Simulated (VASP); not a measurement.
## K2Se (Fm-3m): band edges, masses and strain

Aim: the gap of K2Se, the masses at its band edges and their response to strain. The start is a cell from a database of measured crystal structures.

Main program and level: VASP 6.6.1; LDA; plane waves and PAW (K_sv, Se), in the first sound run; inputs show where later runs differ.

This is a report of a sequence of runs, with most program output left out.

### 1. The starting structure

Symmetry: Fm-3m, No. 225, cubic system. The conventional cell has a = 7.676 Å, b = 7.676 Å, c = 7.676 Å, α = 90.00°, β = 90.00°, γ = 90.00°. K has 4 Se at 3.32 Å nearest. Nearest to Se lie 8 K at 3.32 Å. Farther neighbours and most contacts between anions are not listed.

Structure file:

```xyz
3
Lattice="0.0000 3.8380 3.8380 3.8380 0.0000 3.8380 3.8380 3.8380 0.0000" Properties=species:S:1:pos:R:3 pbc="T T T"
K     1.9190    1.9190    1.9190
K     5.7570    5.7570    5.7570
Se    0.0000    0.0000    0.0000
```

### 2. Relaxation of the atoms

The cell is kept as given; the atoms are relaxed first, so that no residual force shifts the band edges.

The input, INCAR:

```
SYSTEM = K2Se
PREC = Accurate
ENCUT = 400
EDIFF = 1E-06
NELM = 100
ISMEAR = 0
SIGMA = 0.02
LREAL = .FALSE.
ALGO = Normal
GGA = CA
NBANDS = 18
LORBIT = 11
LWAVE = .FALSE.
LCHARG = .FALSE.
KPAR = 4
IBRION = 2
NSW = 40
ISIF = 2
EDIFFG = -0.005
```

The input, POSCAR:

```
K2Se
1.0
    0.0000000000      3.8380000000      3.8380000000
    3.8380000000      0.0000000000      3.8380000000
    3.8380000000      3.8380000000      0.0000000000
K Se
2 1
Direct
    0.2500000000      0.2500000000      0.2500000000
    0.7500000000      0.7500000000      0.7500000000
    0.0000000000      0.0000000000      0.0000000000
```

The input, KPOINTS:

```
Automatic mesh
0
Gamma
6 6 6
0 0 0
```

Potentials, in the order of the species: K_sv and Se (LDA family, release 64).

Command:

```console
$ mpirun -np 4 vasp_std
```

The job ended after 15 s (4 MPI ranks of AMD EPYC 7R43, shared host; peak memory 0.58 GiB; 56 s of CPU time).

The gap is read on the k-mesh alone, so it is an upper bound where the band edges lie off the mesh. The run keeps the 48 symmetry operations of its start, so it cannot find a distortion of lower symmetry.

The forces vanish from the start, and no atom moves.

Numbers from this step:

```
SCF cycles                     : 14
electrons                      : 24
bands                          : 18
irreducible k-points           : 16
symmetry operations            : 48
free energy (TOTEN)            : -9.861 eV
Fermi energy                   : -0.7746 eV
pressure                       : -1.437 GPa
metallic                       : no
valence top at k               : 0.5, 0.5, 0
conduction bottom at k         : 0, 0, 0
least direct gap at k          : 0, 0, 0
gap on the k-mesh              : 1.905 eV
least direct gap on the k-mesh : 2.046 eV
```

### 3. Bands on a dense mesh

A dense even mesh and a path are solved together, since either alone can miss a band edge.

INCAR, as its differences from that of step 2:

```diff
@@ -10,3 +10,3 @@
 GGA = CA
-NBANDS = 18
+NBANDS = 25
 LORBIT = 11
@@ -15,5 +15,2 @@
 KPAR = 4
-IBRION = 2
-NSW = 40
 ISIF = 2
-EDIFFG = -0.005
```

POSCAR is that of step 2.

The input, KPOINTS:

```
Automatic mesh
0
Gamma
10 10 10
0 0 0
```

The input, KPOINTS_OPT:

```
Line mode
24
Line-mode
Reciprocal
  0.00000000   0.00000000   0.00000000 GAMMA
  0.50000000   0.00000000   0.50000000 X

  0.50000000   0.00000000   0.50000000 X
  0.50000000   0.25000000   0.75000000 W

  0.50000000   0.25000000   0.75000000 W
  0.37500000   0.37500000   0.75000000 K

  0.37500000   0.37500000   0.75000000 K
  0.00000000   0.00000000   0.00000000 GAMMA

  0.00000000   0.00000000   0.00000000 GAMMA
  0.50000000   0.50000000   0.50000000 L

  0.50000000   0.50000000   0.50000000 L
  0.62500000   0.25000000   0.62500000 U

  0.62500000   0.25000000   0.62500000 U
  0.50000000   0.25000000   0.75000000 W

  0.50000000   0.25000000   0.75000000 W
  0.50000000   0.50000000   0.50000000 L

  0.50000000   0.50000000   0.50000000 L
  0.37500000   0.37500000   0.75000000 K

  0.62500000   0.25000000   0.62500000 U
  0.50000000   0.00000000   0.50000000 X
```

Command:

```console
$ mpirun -np 4 vasp_std
```

It took 2 min on 4 MPI ranks; peak memory 0.95 GiB.

This step gave:

```yaml
scf_cycles: 15
bands: 25
irreducible_k_points: 47
fermi_energy: -0.7864 eV
pressure: -1.436 GPa
least_gap_on_mesh_and_path: 1.904 eV
least_direct_gap_on_mesh_and_path: 2.046 eV
```

The electronic bands at the labelled points (eV, zero at the valence-band top; v1 is the highest filled band, c1 the lowest empty one):

```tsv
point	v3	v2	v1	c1	c2	c3	c4
Γ	-0.14	-0.14	-0.14	1.90	5.15	5.15	7.16
0.48 of the way	-0.60	-0.07	-0.07	3.22	4.62	5.54	5.92
X	-0.81	0.00	0.00	3.19	4.74	6.20	6.33
0.48 of the way	-0.71	-0.12	-0.01	3.29	4.89	5.94	6.39
W	-0.42	-0.42	-0.02	3.43	5.33	5.33	6.14
0.48 of the way	-0.55	-0.30	-0.02	3.43	5.07	5.64	6.17
K	-0.60	-0.24	0.00	3.44	4.94	5.93	6.21
0.52 of the way	-0.54	-0.13	-0.07	3.32	5.00	5.16	6.34
Γ	-0.14	-0.14	-0.14	1.90	5.15	5.15	7.16
0.48 of the way	-0.51	-0.09	-0.09	2.94	5.20	5.20	6.08
L	-0.70	-0.03	-0.03	4.28	4.51	5.36	5.36
0.52 of the way	-0.60	-0.21	-0.02	3.90	4.74	5.60	5.62
U	-0.60	-0.24	0.00	3.44	4.94	5.93	6.21
0.48 of the way	-0.56	-0.29	-0.01	3.44	5.05	5.67	6.18
W	-0.42	-0.42	-0.02	3.43	5.33	5.33	6.14
0.48 of the way	-0.56	-0.26	-0.02	3.80	4.88	5.54	5.71
L	-0.70	-0.03	-0.03	4.28	4.51	5.36	5.36
0.48 of the way	-0.61	-0.19	-0.02	3.96	4.69	5.58	5.59
K	-0.60	-0.24	0.00	3.44	4.94	5.93	6.21
jump to U	-0.60	-0.24	0.00	3.44	4.94	5.93	6.21
0.48 of the way	-0.75	-0.08	0.00	3.26	4.82	6.16	6.23
X	-0.81	0.00	0.00	3.19	4.74	6.20	6.33
```

Of the projections kept (K, Se), the largest for each band there; the rest of the weight can lie on other orbitals:

```tsv
point	v3	v2	v1	c1	c2	c3	c4
Γ	Se 0.93	Se 0.93	Se 0.93	K 0.51	K 0.94	K 0.94	K 0.71
X	Se 0.90	Se 0.92	Se 0.92	K 0.91	K 0.91	K 1.00	Se 0.65
W	Se 0.91	Se 0.91	Se 0.91	K 0.79	K 0.70	K 0.70	K 0.86
K	Se 0.90	Se 0.90	Se 0.92	K 0.79	K 0.76	K 0.50	K 0.90
Γ	Se 0.93	Se 0.93	Se 0.93	K 0.51	K 0.94	K 0.94	K 0.71
L	Se 0.88	Se 0.93	Se 0.93	K 0.68	Se 0.61	K 0.91	K 0.91
```

At this level the gap is 1.90 eV.

On this path the gap is indirect, 1.90 eV, with the valence top at X and the conduction bottom at Γ. The least direct gap is 2.05 eV.

### 4. Effective masses

Masses follow from the curvature at each edge; two step lengths test the parabola and the numerical noise.

The input, INCAR:

```
SYSTEM = K2Se
PREC = Accurate
ENCUT = 400
EDIFF = 1E-08
NELM = 100
ISMEAR = 0
SIGMA = 0.02
LREAL = .FALSE.
ALGO = Normal
GGA = CA
NBANDS = 18
LORBIT = 11
LWAVE = .FALSE.
LCHARG = .FALSE.
KPAR = 4
```

POSCAR is that of step 3.

The input, KPOINTS:

```
Automatic mesh
0
Gamma
6 6 6
0 0 0
```

The input, KPOINTS_OPT:

```
points round the band edges
26
Reciprocal
  0.5000000000   0.5000000000   0.0000000000 1
  0.0000000000   0.0000000000   0.0000000000 1
  0.5000000000   0.4951133066  -0.0048866934 1
  0.5000000000   0.5048866934   0.0048866934 1
  0.4951133066   0.5000000000  -0.0048866934 1
  0.5048866934   0.5000000000   0.0048866934 1
  0.4951133066   0.4951133066   0.0000000000 1
  0.5048866934   0.5048866934   0.0000000000 1
  0.5000000000   0.4816748999  -0.0183251001 1
  0.5000000000   0.5183251001   0.0183251001 1
  0.4816748999   0.5000000000  -0.0183251001 1
  0.5183251001   0.5000000000   0.0183251001 1
  0.4816748999   0.4816748999   0.0000000000 1
  0.5183251001   0.5183251001   0.0000000000 1
  0.0000000000  -0.0048866934  -0.0048866934 1
  0.0000000000   0.0048866934   0.0048866934 1
 -0.0048866934   0.0000000000  -0.0048866934 1
  0.0048866934   0.0000000000   0.0048866934 1
 -0.0048866934  -0.0048866934   0.0000000000 1
  0.0048866934   0.0048866934   0.0000000000 1
  0.0000000000  -0.0183251001  -0.0183251001 1
  0.0000000000   0.0183251001   0.0183251001 1
 -0.0183251001   0.0000000000  -0.0183251001 1
  0.0183251001   0.0000000000   0.0183251001 1
 -0.0183251001  -0.0183251001   0.0000000000 1
  0.0183251001   0.0183251001   0.0000000000 1
```

Command:

```console
$ mpirun -np 4 vasp_std
```

The job ended after 20 s (4 MPI ranks; peak memory 0.63 GiB).

Numbers from this step:

```
SCF cycles           : 16
bands                : 18
irreducible k-points : 16
Fermi energy         : -0.7759 eV
pressure             : -1.435 GPa
```

Central differences; holes have negative curvature. Effective masses along the Cartesian axes:

```tsv
edge	band from the gap	direction	step (Å⁻¹)	mass (electron masses)
VBM	-1	x	0.008	-11.46
VBM	-2	x	0.008	-1.145
VBM	-1	y	0.008	-11.46
VBM	-2	y	0.008	-1.145
VBM	-1	z	0.008	-8.008
VBM	-2	z	0.008	-8.008
VBM	-1	x	0.03	-11.36
VBM	-2	x	0.03	-1.147
VBM	-1	y	0.03	-11.36
VBM	-2	y	0.03	-1.147
VBM	-1	z	0.03	-8.007
VBM	-2	z	0.03	-8.007
CBM	1	x	0.008	0.3009
CBM	1	y	0.008	0.3009
CBM	1	z	0.008	0.3009
CBM	1	x	0.03	0.3021
CBM	1	y	0.03	0.3021
CBM	1	z	0.03	0.3021
```

The run ends at a pressure of -1.44 GPa.

### 5. Bands with spin-orbit coupling

This step: LDA, spin-orbit coupling; plane waves and PAW (K_sv, Se) (VASP 6.6.1).

Spin-orbit coupling can split and shift the band edges, more so for heavy elements, so the bands are solved again with spinors.

The input, INCAR:

```
SYSTEM = K2Se
PREC = Accurate
ENCUT = 400
EDIFF = 1E-06
NELM = 100
ISMEAR = 0
SIGMA = 0.02
LREAL = .FALSE.
ALGO = Normal
GGA = CA
LNONCOLLINEAR = .TRUE.
MAGMOM = 0 0 0 0 0 0 0 0 0
NBANDS = 36
GGA_COMPAT = .FALSE.
LASPH = .TRUE.
LSORBIT = .TRUE.
LORBIT = 11
LWAVE = .FALSE.
LCHARG = .FALSE.
KPAR = 4
ISIF = 2
```

POSCAR is that of step 4.

KPOINTS is that of step 4.

The input, KPOINTS_OPT:

```
Line mode
16
Line-mode
Reciprocal
  0.00000000   0.00000000   0.00000000 GAMMA
  0.50000000   0.00000000   0.50000000 X

  0.50000000   0.00000000   0.50000000 X
  0.50000000   0.25000000   0.75000000 W

  0.50000000   0.25000000   0.75000000 W
  0.37500000   0.37500000   0.75000000 K

  0.37500000   0.37500000   0.75000000 K
  0.00000000   0.00000000   0.00000000 GAMMA

  0.00000000   0.00000000   0.00000000 GAMMA
  0.50000000   0.50000000   0.50000000 L

  0.50000000   0.50000000   0.50000000 L
  0.62500000   0.25000000   0.62500000 U

  0.62500000   0.25000000   0.62500000 U
  0.50000000   0.25000000   0.75000000 W

  0.50000000   0.25000000   0.75000000 W
  0.50000000   0.50000000   0.50000000 L

  0.50000000   0.50000000   0.50000000 L
  0.37500000   0.37500000   0.75000000 K

  0.62500000   0.25000000   0.62500000 U
  0.50000000   0.00000000   0.50000000 X
```

Command:

```console
$ mpirun -np 4 vasp_ncl
```

It took 3.4 min on 4 MPI ranks; peak memory 1.4 GiB; 14 min of CPU time.

LASPH is on here and off in scalar runs of this session, so a comparison with those holds both changes.

Numbers from this step:

```yaml
scf_cycles: 15
bands: 36
free_energy_toten: -9.890 eV
fermi_energy: -0.6297 eV
pressure: -1.428 GPa
least_gap_on_mesh_and_path: 1.810 eV
least_direct_gap_on_mesh_and_path: 1.949 eV
```

The spin moment in the PAW sphere vanishes on all atoms.

On-site spin-orbit energy by atom:

```tsv
atom	on-site spin-orbit energy (eV)
K1	-0.0089
K2	-0.0089
Se3	-0.0401
```

The electronic bands at the labelled points (eV, zero at the valence-band top; v1 is the highest filled band, c1 the lowest empty one):

```tsv
point	v4	v3	v2	v1	c1	c2	c3	c4
Γ	-0.14	-0.14	-0.14	-0.14	1.81	1.81	5.05	5.05
0.47 of the way	-0.24	-0.24	-0.07	-0.07	3.08	3.08	4.54	4.54
X	-0.17	-0.17	0.00	0.00	3.09	3.09	4.64	4.64
0.47 of the way	-0.24	-0.24	-0.05	-0.05	3.19	3.19	4.78	4.78
W	-0.43	-0.43	-0.09	-0.09	3.34	3.34	5.22	5.22
0.47 of the way	-0.38	-0.38	-0.08	-0.08	3.34	3.34	4.98	4.98
K	-0.34	-0.34	-0.06	-0.06	3.34	3.34	4.85	4.85
0.47 of the way	-0.28	-0.28	-0.09	-0.09	3.43	3.43	4.82	4.82
Γ	-0.14	-0.14	-0.14	-0.14	1.81	1.81	5.05	5.05
0.47 of the way	-0.25	-0.25	-0.09	-0.09	2.81	2.81	5.10	5.10
L	-0.21	-0.21	-0.03	-0.03	4.18	4.18	4.42	4.42
0.53 of the way	-0.32	-0.32	-0.07	-0.07	3.79	3.79	4.67	4.67
U	-0.34	-0.34	-0.06	-0.06	3.34	3.34	4.85	4.85
0.47 of the way	-0.37	-0.37	-0.08	-0.08	3.34	3.34	4.95	4.95
W	-0.43	-0.43	-0.09	-0.09	3.34	3.34	5.22	5.22
0.47 of the way	-0.36	-0.36	-0.08	-0.08	3.69	3.69	4.80	4.80
L	-0.21	-0.21	-0.03	-0.03	4.18	4.18	4.42	4.42
0.47 of the way	-0.30	-0.30	-0.07	-0.07	3.88	3.88	4.58	4.58
K	-0.34	-0.34	-0.06	-0.06	3.34	3.34	4.85	4.85
jump to U	-0.34	-0.34	-0.06	-0.06	3.34	3.34	4.85	4.85
0.47 of the way	-0.22	-0.22	-0.03	-0.03	3.17	3.17	4.73	4.73
X	-0.17	-0.17	0.00	0.00	3.09	3.09	4.64	4.64
```

Of the projections kept (K, Se), the largest for each band there; the rest of the weight can lie on other orbitals:

```tsv
point	v4	v3	v2	v1	c1	c2	c3	c4
Γ	Se 0.93	Se 0.93	Se 0.93	Se 0.93	K 0.51	K 0.51	K 0.94	K 0.94
X	Se 0.92	Se 0.92	Se 0.92	Se 0.92	K 0.91	K 0.91	K 0.91	K 0.91
W	Se 0.90	Se 0.90	Se 0.91	Se 0.91	K 0.79	K 0.79	K 0.69	K 0.69
K	Se 0.90	Se 0.90	Se 0.92	Se 0.92	K 0.79	K 0.79	K 0.76	K 0.76
Γ	Se 0.93	Se 0.93	Se 0.93	Se 0.93	K 0.51	K 0.51	K 0.94	K 0.94
L	Se 0.93	Se 0.93	Se 0.93	Se 0.93	K 0.68	K 0.68	Se 0.61	Se 0.61
```

### 6. Effective masses with spin-orbit coupling

The masses are taken again with the coupling, at the edges of the step before.

INCAR, as its differences from that of step 5:

```diff
@@ -3,3 +3,3 @@
 ENCUT = 400
-EDIFF = 1E-06
+EDIFF = 1E-08
 NELM = 100
@@ -20,2 +20 @@
 KPAR = 4
-ISIF = 2
```

POSCAR is that of step 5.

KPOINTS is that of step 5.

The input, KPOINTS_OPT:

```
points round the band edges
26
Reciprocal
  0.5000000000   0.5000000000   0.0000000000 1
  0.0000000000   0.0000000000   0.0000000000 1
  0.5000000000   0.4951133066  -0.0048866934 1
  0.5000000000   0.5048866934   0.0048866934 1
  0.4951133066   0.5000000000  -0.0048866934 1
  0.5048866934   0.5000000000   0.0048866934 1
  0.4951133066   0.4951133066   0.0000000000 1
  0.5048866934   0.5048866934   0.0000000000 1
  0.5000000000   0.4816748999  -0.0183251001 1
  0.5000000000   0.5183251001   0.0183251001 1
  0.4816748999   0.5000000000  -0.0183251001 1
  0.5183251001   0.5000000000   0.0183251001 1
  0.4816748999   0.4816748999   0.0000000000 1
  0.5183251001   0.5183251001   0.0000000000 1
  0.0000000000  -0.0048866934  -0.0048866934 1
  0.0000000000   0.0048866934   0.0048866934 1
 -0.0048866934   0.0000000000  -0.0048866934 1
  0.0048866934   0.0000000000   0.0048866934 1
 -0.0048866934  -0.0048866934   0.0000000000 1
  0.0048866934   0.0048866934   0.0000000000 1
  0.0000000000  -0.0183251001  -0.0183251001 1
  0.0000000000   0.0183251001   0.0183251001 1
 -0.0183251001   0.0000000000  -0.0183251001 1
  0.0183251001   0.0000000000   0.0183251001 1
 -0.0183251001  -0.0183251001   0.0000000000 1
  0.0183251001   0.0183251001   0.0000000000 1
```

Command:

```console
$ mpirun -np 4 vasp_ncl
```

Wall time 81 s (4 MPI ranks); peak memory 1.4 GiB; 5.3 min of CPU time.

Numbers from this step:

* SCF cycles: 17
* Fermi energy: -0.6303 eV
* pressure: -1.430 GPa

The spin moment in the PAW sphere vanishes on all atoms.

On-site spin-orbit energy by atom:

```tsv
atom	on-site spin-orbit energy (eV)
K1	-0.0089
K2	-0.0089
Se3	-0.0401
```

Central differences; holes have negative curvature. Effective masses along the Cartesian axes:

```tsv
edge	band from the gap	direction	step (Å⁻¹)	mass (electron masses)
VBM	-1	x	0.008	-2.013
VBM	-2	x	0.008	-2.013
VBM	-1	y	0.008	-2.013
VBM	-2	y	0.008	-2.013
VBM	-1	z	0.008	-8.188
VBM	-2	z	0.008	-8.188
VBM	-1	x	0.03	-2.026
VBM	-2	x	0.03	-2.026
VBM	-1	y	0.03	-2.026
VBM	-2	y	0.03	-2.026
VBM	-1	z	0.03	-8.19
VBM	-2	z	0.03	-8.19
CBM	1	x	0.008	0.3001
CBM	2	x	0.008	0.3001
CBM	1	y	0.008	0.3001
CBM	2	y	0.008	0.3001
CBM	1	z	0.008	0.3001
CBM	2	z	0.008	0.3001
CBM	1	x	0.03	0.3014
CBM	2	x	0.03	0.3014
CBM	1	y	0.03	0.3014
CBM	2	y	0.03	0.3014
CBM	1	z	0.03	0.3014
CBM	2	z	0.03	0.3014
```

### 7. Dielectric tensor, Born charges and zone-centre modes

This step: LDA; plane waves and PAW (K_sv, Se) (VASP 6.6.1).

Perturbation theory gives the screening, the Born charges and the zone-centre modes; it wants a tight threshold.

The input, INCAR:

```
SYSTEM = K2Se
PREC = Accurate
ENCUT = 400
EDIFF = 1E-08
NELM = 100
ISMEAR = 0
SIGMA = 0.02
LREAL = .FALSE.
ALGO = Normal
GGA = CA
NBANDS = 18
LORBIT = 11
LWAVE = .FALSE.
LCHARG = .FALSE.
KPAR = 4
IBRION = 8
LEPSILON = .TRUE.
```

POSCAR is that of step 6.

The input, KPOINTS:

```
Automatic mesh
0
Gamma
10 10 10
0 0 0
```

Command:

```console
$ mpirun -np 4 vasp_std
```

It took 14 min on 4 MPI ranks; peak memory 2.5 GiB; 56 min of CPU time.

Energies printed during the response cycles are not total energies of the cell.

This step gave:

```
bands                     : 18
irreducible k-points      : 47
pressure of the cell      : -1.435 GPa
largest force of the cell : 0 eV/Å
Fermi energy              : -0.7779 eV
```

Electronic dielectric tensor with local fields:

```
3.42 0.00 0.00
0.00 3.42 0.00
0.00 0.00 3.42
```

Ionic part of the static dielectric tensor:

```
3.21 0.00 0.00
0.00 3.21 0.00
0.00 0.00 3.21
```

Born effective charge (e), principal values of the symmetric part by kind of site:

```tsv
atom	atoms with these values	low	middle	high	mean
K1	2	0.95	0.95	0.95	0.95
Se3	1	-1.91	-1.91	-1.91	-1.91
```

In full for K1:

```
0.95 0.00 0.00
0.00 0.95 0.00
0.00 0.00 0.95
```

Lines of the infrared spectrum (strongest = 100):

```tsv
position (cm⁻¹)	lines merged	squared mode dipole, relative
112	3	100
113	3	0.0
```

Transverse limit, no LO-TO splitting. Modes at Γ, with each element's share of the kinetic energy:

```tsv
mode	frequency (cm⁻¹)	symmetry	IR	K %	Se %
1	-0.1	acoustic	3.8e-8	50	50
2	-0.1	acoustic	3.8e-8	50	50
3	-0.1	acoustic	3.8e-8	50	50
4	112.3	T1u	0.093	50	50
5	112.3	T1u	0.093	50	50
6	112.3	T1u	0.093	50	50
7	113.4	T2g	0	100	0
8	113.4	T2g	0	100	0
9	113.4	T2g	0	100	0
```

Displacements in mode 6 (112.3 cm⁻¹), the largest set to 1:
```
K1   0.36  1.00  0.00
K2   0.36  1.00  0.00
Se3 -0.35 -0.99  0.00
```

Displacements in mode 9 (113.4 cm⁻¹), the largest set to 1:
```
K1  -0.08  1.00  0.89
K2   0.08 -1.00 -0.89
Se3  0.00  0.00  0.00
```

### 8. Bands on the mesh of the strain series

The unstrained gap is taken on the mesh of the strained cells, so that mesh errors cancel.

The input, INCAR:

```
SYSTEM = K2Se
PREC = Accurate
ENCUT = 400
EDIFF = 1E-06
NELM = 100
ISMEAR = 0
SIGMA = 0.02
LREAL = .FALSE.
ALGO = Normal
GGA = CA
NBANDS = 25
LORBIT = 11
LWAVE = .FALSE.
LCHARG = .FALSE.
KPAR = 4
ISIF = 2
```

POSCAR is that of step 7.

The input, KPOINTS:

```
Automatic mesh
0
Gamma
6 6 6
0 0 0
```

The input, KPOINTS_OPT:

```
Line mode
16
Line-mode
Reciprocal
  0.00000000   0.00000000   0.00000000 GAMMA
  0.50000000   0.00000000   0.50000000 X

  0.50000000   0.00000000   0.50000000 X
  0.50000000   0.25000000   0.75000000 W

  0.50000000   0.25000000   0.75000000 W
  0.37500000   0.37500000   0.75000000 K

  0.37500000   0.37500000   0.75000000 K
  0.00000000   0.00000000   0.00000000 GAMMA

  0.00000000   0.00000000   0.00000000 GAMMA
  0.50000000   0.50000000   0.50000000 L

  0.50000000   0.50000000   0.50000000 L
  0.62500000   0.25000000   0.62500000 U

  0.62500000   0.25000000   0.62500000 U
  0.50000000   0.25000000   0.75000000 W

  0.50000000   0.25000000   0.75000000 W
  0.50000000   0.50000000   0.50000000 L

  0.50000000   0.50000000   0.50000000 L
  0.37500000   0.37500000   0.75000000 K

  0.62500000   0.25000000   0.62500000 U
  0.50000000   0.00000000   0.50000000 X
```

Command:

```console
$ mpirun -np 4 vasp_std
```

Wall time 74 s (4 MPI ranks); peak memory 0.7 GiB.

This step gave:

```yaml
scf_cycles: 15
bands: 25
irreducible_k_points: 16
free_energy_toten: -9.861 eV
fermi_energy: -0.6808 eV
pressure: -1.436 GPa
least_gap_on_mesh_and_path: 1.904 eV
least_direct_gap_on_mesh_and_path: 2.046 eV
```

The electronic bands at the labelled points (eV, zero at the valence-band top; v1 is the highest filled band, c1 the lowest empty one):

```tsv
point	v3	v2	v1	c1	c2	c3	c4
Γ	-0.14	-0.14	-0.14	1.90	5.15	5.15	7.16
0.47 of the way	-0.58	-0.08	-0.08	3.18	4.64	5.52	5.97
X	-0.81	0.00	0.00	3.19	4.74	6.20	6.33
0.47 of the way	-0.71	-0.11	-0.01	3.29	4.88	5.95	6.39
W	-0.42	-0.42	-0.02	3.43	5.33	5.33	6.14
0.47 of the way	-0.55	-0.30	-0.02	3.43	5.08	5.63	6.17
K	-0.60	-0.24	0.00	3.44	4.94	5.93	6.21
0.47 of the way	-0.56	-0.15	-0.06	3.52	4.91	5.20	6.19
Γ	-0.14	-0.14	-0.14	1.90	5.15	5.15	7.16
0.47 of the way	-0.50	-0.09	-0.09	2.90	5.19	5.19	6.12
L	-0.70	-0.03	-0.03	4.28	4.51	5.36	5.36
0.53 of the way	-0.59	-0.22	-0.02	3.89	4.76	5.60	5.63
U	-0.60	-0.24	0.00	3.44	4.94	5.93	6.21
0.47 of the way	-0.56	-0.29	-0.01	3.44	5.05	5.68	6.18
W	-0.42	-0.42	-0.02	3.43	5.33	5.33	6.14
0.47 of the way	-0.56	-0.26	-0.02	3.78	4.90	5.53	5.72
L	-0.70	-0.03	-0.03	4.28	4.51	5.36	5.36
0.47 of the way	-0.61	-0.18	-0.02	3.98	4.67	5.57	5.59
K	-0.60	-0.24	0.00	3.44	4.94	5.93	6.21
jump to U	-0.60	-0.24	0.00	3.44	4.94	5.93	6.21
0.47 of the way	-0.74	-0.08	0.00	3.26	4.82	6.16	6.23
X	-0.81	0.00	0.00	3.19	4.74	6.20	6.33
```

Of the projections kept (K, Se), the largest for each band there; the rest of the weight can lie on other orbitals:

(Unchanged from step 3.)

The value for the least gap on mesh and path stays at 1.90 eV, as in step 3 (changed since: k-mesh 6×6×6 and points per path segment 16).

(Part 1 of 2 ends here.)

[Lines on the potential files, build, host, timing and source positions are cut from VASP's logs without a mark.]

[Logs are printed without paths, hosts, clocks, repeated set-up lines and the standing remarks that a program may print on its own settings, such as how far it seeks lower states.]

[Hosts, paths, dates, database ids (printed as entryN), source tags and the programs' standing remarks are cut or masked in the printed files.]

[In band tables of VASP the shares of atoms and orbitals are scaled to a sum of 1 inside the atoms' spheres.]
